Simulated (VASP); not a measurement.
# Lattice of NbB2 across functionals and dispersion corrections, part 3 of 3

How close do the usual functionals, with and without dispersion, come to the cell of NbB2? LASPH is on for some levels and off for others; the table marks which. The start is a cell from a database of measured crystal structures.

VASP 6.6.1, plane waves and PAW; the level of theory is named at each step.

Still holding for the runs below: This run has no spin polarisation. Its electron count is odd, so without a moment it is a metal by construction.

So far. Step 4 (Relaxation with PBE): It ends at 9.268 Å³/atom, +1.5 % from the start, with 0.09 GPa left. The conventional cell has a = 3.108 and c = 3.324 Å. Step 5 (Relaxation with r2SCAN): It ends at 9.223 Å³/atom, +1.0 % from the start, with 0.09 GPa left. The conventional cell has a = 3.102 and c = 3.321 Å.

### 6. Relaxation with PBEsol + D3(BJ)

This step: PBEsol with D3(BJ); plane waves and PAW (Nb_sv, B) (VASP 6.6.1).

A dispersion term adds the long-range attraction that semilocal functionals lack. D3 with Becke-Johnson damping keeps a finite attraction at short range.

File INCAR:

```
SYSTEM = NbB2
PREC = Accurate
ENCUT = 520
EDIFF = 1E-06
NELM = 100
ISMEAR = -1
SIGMA = 0.05
LREAL = .FALSE.
ALGO = Normal
GGA = PS
IVDW = 12
NBANDS = 15
LORBIT = 11
LWAVE = .FALSE.
LCHARG = .FALSE.
KPAR = 2
IBRION = 2
NSW = 60
ISIF = 3
EDIFFG = -0.01
```

File POSCAR:

```
NbB2
1.0
    3.1100000000      0.0000000000      0.0000000000
   -1.5550000000      2.6933390058      0.0000000000
    0.0000000000      0.0000000000      3.2700000000
Nb B
1 2
Direct
    0.0000000000      0.0000000000      0.0000000000
    0.3333333333      0.6666666667      0.5000000000
    0.6666666667      0.3333333333      0.5000000000
```

File KPOINTS:

```
Automatic mesh
0
Gamma
10 10 8
0 0 0
```

PAW data sets: Nb_sv and B (PBE family, release 64).

Started as:

```sh
mpirun -np 2 vasp_std
```

The program printed:

```text
[banner, memory and clock lines left out]
running    2 mpi-ranks, on    1 nodes
[...]
[... a notice as in an earlier step ...]

 LDA part: xc-table for (Slater+PW92), standard interpolation
 POSCAR, INCAR and KPOINTS ok, starting setup
[...]
entering main loop
       N       E                     dE             d eps       ncg     rms          rms(c)
[... 12 cycles as in an earlier step ...]
   1 F= -.28632929E+02 E0= -.28627979E+02  d E =-.286329E+02
[... from here on, the cycles between the ionic steps are left out ...]
   2 F= -.28602283E+02 E0= -.28597632E+02  d E =0.306463E-01
   3 F= -.28655639E+02 E0= -.28650835E+02  d E =-.227096E-01
   4 F= -.28655639E+02 E0= -.28650838E+02  d E =-.227101E-01
   5 F= -.28655967E+02 E0= -.28651176E+02  d E =-.327430E-03
   6 F= -.28655975E+02 E0= -.28651184E+02  d E =-.335966E-03
[...]
reached required accuracy - stopping structural energy minimisation
```

It took 17 s on 2 MPI ranks of Intel Xeon 6975P-C (Granite Rapids), shared host; peak memory 0.32 GiB; 34 s of CPU time.

From OUTCAR (step 6):

```text
 Edisp (eV)   -1.26275

 Edisp (eV)   -1.26263

  Total       0.01417     0.01417     0.01682     0.00000     0.00000     0.00000
  in kB       0.85282     0.85282     1.01269     0.00000     0.00000     0.00000
  external pressure =        0.91 kB  Pullay stress =        0.00 kB

 POSITION                                       TOTAL-FORCE (eV/Angst)
 -----------------------------------------------------------------------------------
      0.00000      0.00000      0.00000         0.000000      0.000000      0.000000
     -0.00000      1.77375      1.62786         0.000000     -0.000000     -0.000000
      1.53612      0.88688      1.62786        -0.000000      0.000000      0.000000
 -----------------------------------------------------------------------------------
    total drift:                               -0.000000      0.000000      0.000000

  FREE ENERGIE OF THE ION-ELECTRON SYSTEM (eV)
  ---------------------------------------------------
  free  energy   TOTEN  =       -28.6559752048 eV

  energy  without entropy=      -28.6463930018  energy(sigma->0) =      -28.65118410

[... 2 parts as in an earlier step ...]

[... 2 further parts left out ...]
[key lines of the parts left out:]
E-fermi :  12.9677
```

Dispersion corrections of this kind ignore metallic screening and tend to overbind metals.

It ends at 8.871 Å³/atom, -2.8 % from the start, with 0.09 GPa left. The conventional cell has a = 3.072 and c = 3.256 Å. Against plain PBEsol, the dispersion term moves a by -0.7 % and c by -1.0 %.

### 7. The cells as a table

This step: relaxed cells at several levels; plane waves and PAW (VASP 6.6.1).

No new run; the numbers come from the runs before.

Lengths are those of the conventional cell; cost is the wall time of each run, as given at its step, times its ranks, without the set-up around it; LASPH differs between rows, which moves results and costs too. Results by level, by row:

| level | volume (Å³/atom) | change from the start (%) | a (Å) | c (Å) | cost (core minutes) | LASPH |
| --- | --- | --- | --- | --- | --- | --- |
| PBEsol | 9.09 | -0.4 | 3.095 | 3.287 | 0.467 | off |
| LDA | 8.96 | -1.9 | 3.077 | 3.276 | 0.507 | off |
| PBE | 9.27 | 1.5 | 3.108 | 3.324 | 0.487 | off |
| r2SCAN | 9.22 | 1 | 3.102 | 3.321 | 2.03 | on |
| PBEsol + D3(BJ) | 8.87 | -2.8 | 3.072 | 3.256 | 0.58 | off |

### 8. Results

```
volume, PBEsol          : 9.093 Å³/atom
volume, LDA             : 8.958 Å³/atom
volume, PBE             : 9.268 Å³/atom
volume, r2SCAN          : 9.223 Å³/atom
volume, PBEsol + D3(BJ) : 8.871 Å³/atom
```

In words: For NbB2 the levels give volumes between 8.871 Å³/atom (PBEsol + D3(BJ)) and 9.268 Å³/atom (PBE), a spread of 4.5 %, while the cost of the finished runs spans a factor of 4.4. Within 1 % of experiment on every length: PBEsol. The nearest, PBEsol, is among the cheap ones. Thermal and zero-point expansion, often some tenths of a per cent in length, bear on this order: with the measured lengths lowered by an assumed 0.4 % the nearest becomes LDA. The costs hold the number of ionic steps as well as the price of the functional. Adding D3(BJ) to PBEsol changes the volume by -2.4 % (a by -0.7 % and c by -1.0 %). Pairwise corrections of the D and TS kind ignore the screening in a metal, so they may overbind here. Within 0.02 Å all end in space group P6/mmm; the runs can't lower the symmetry of the start. LASPH is on for some levels and off for others, so differences between them are not the functional's alone. Each is a single relaxation on the plane waves of the start cell, so larger changes of volume carry a basis-set error that was not tested here.

Calculation against experiment:

| quantity | measured | PBEsol | LDA | PBE | r2SCAN | PBEsol + D3(BJ) |
| --- | --- | --- | --- | --- | --- | --- |
| lattice constant a (Å) | 3.1125 | 3.095 (-0.5 %) | 3.077 (-1.1 %) | 3.108 (-0.2 %) | 3.102 (-0.3 %) | 3.072 (-1.3 %) |
| lattice constant c (Å) | 3.2653 | 3.287 (+0.7 %) | 3.276 (+0.3 %) | 3.324 (+1.8 %) | 3.321 (+1.7 %) | 3.256 (-0.3 %) |

Measured values from arxiv:1810.09976 (2018).

Verdict: For the lattice constant a, of the levels listed nearest comes PBE (-0.2 %, good agreement) and farthest PBEsol + D3(BJ) (-1.3 %, fair agreement). For the lattice constant c, of the levels listed nearest comes PBEsol + D3(BJ) (-0.3 %, good agreement) and farthest PBE (+1.8 %, fair agreement). The grades are ours: good and fair within 0.7 and 1.5 % for the lattice constant a and 0.8 and 2 % for the lattice constant c. Zero-point motion and thermal expansion are not in the computed lattice constants.

[Lines on the potential files, build, host, timing and source positions are cut from VASP's logs without a mark.]

[Logs are printed without paths, hosts, clocks, repeated set-up lines and the standing remarks that a program may print on its own settings, such as how far it seeks lower states.]

[Hosts, paths, dates, database ids (printed as entryN), source tags and the programs' standing remarks are cut or masked in the printed files.]

[A measured line is paired with the nearest computed mode of its activity, which favours agreement.]

[In band tables of VASP the shares of atoms and orbitals are scaled to a sum of 1 inside the atoms' spheres.]
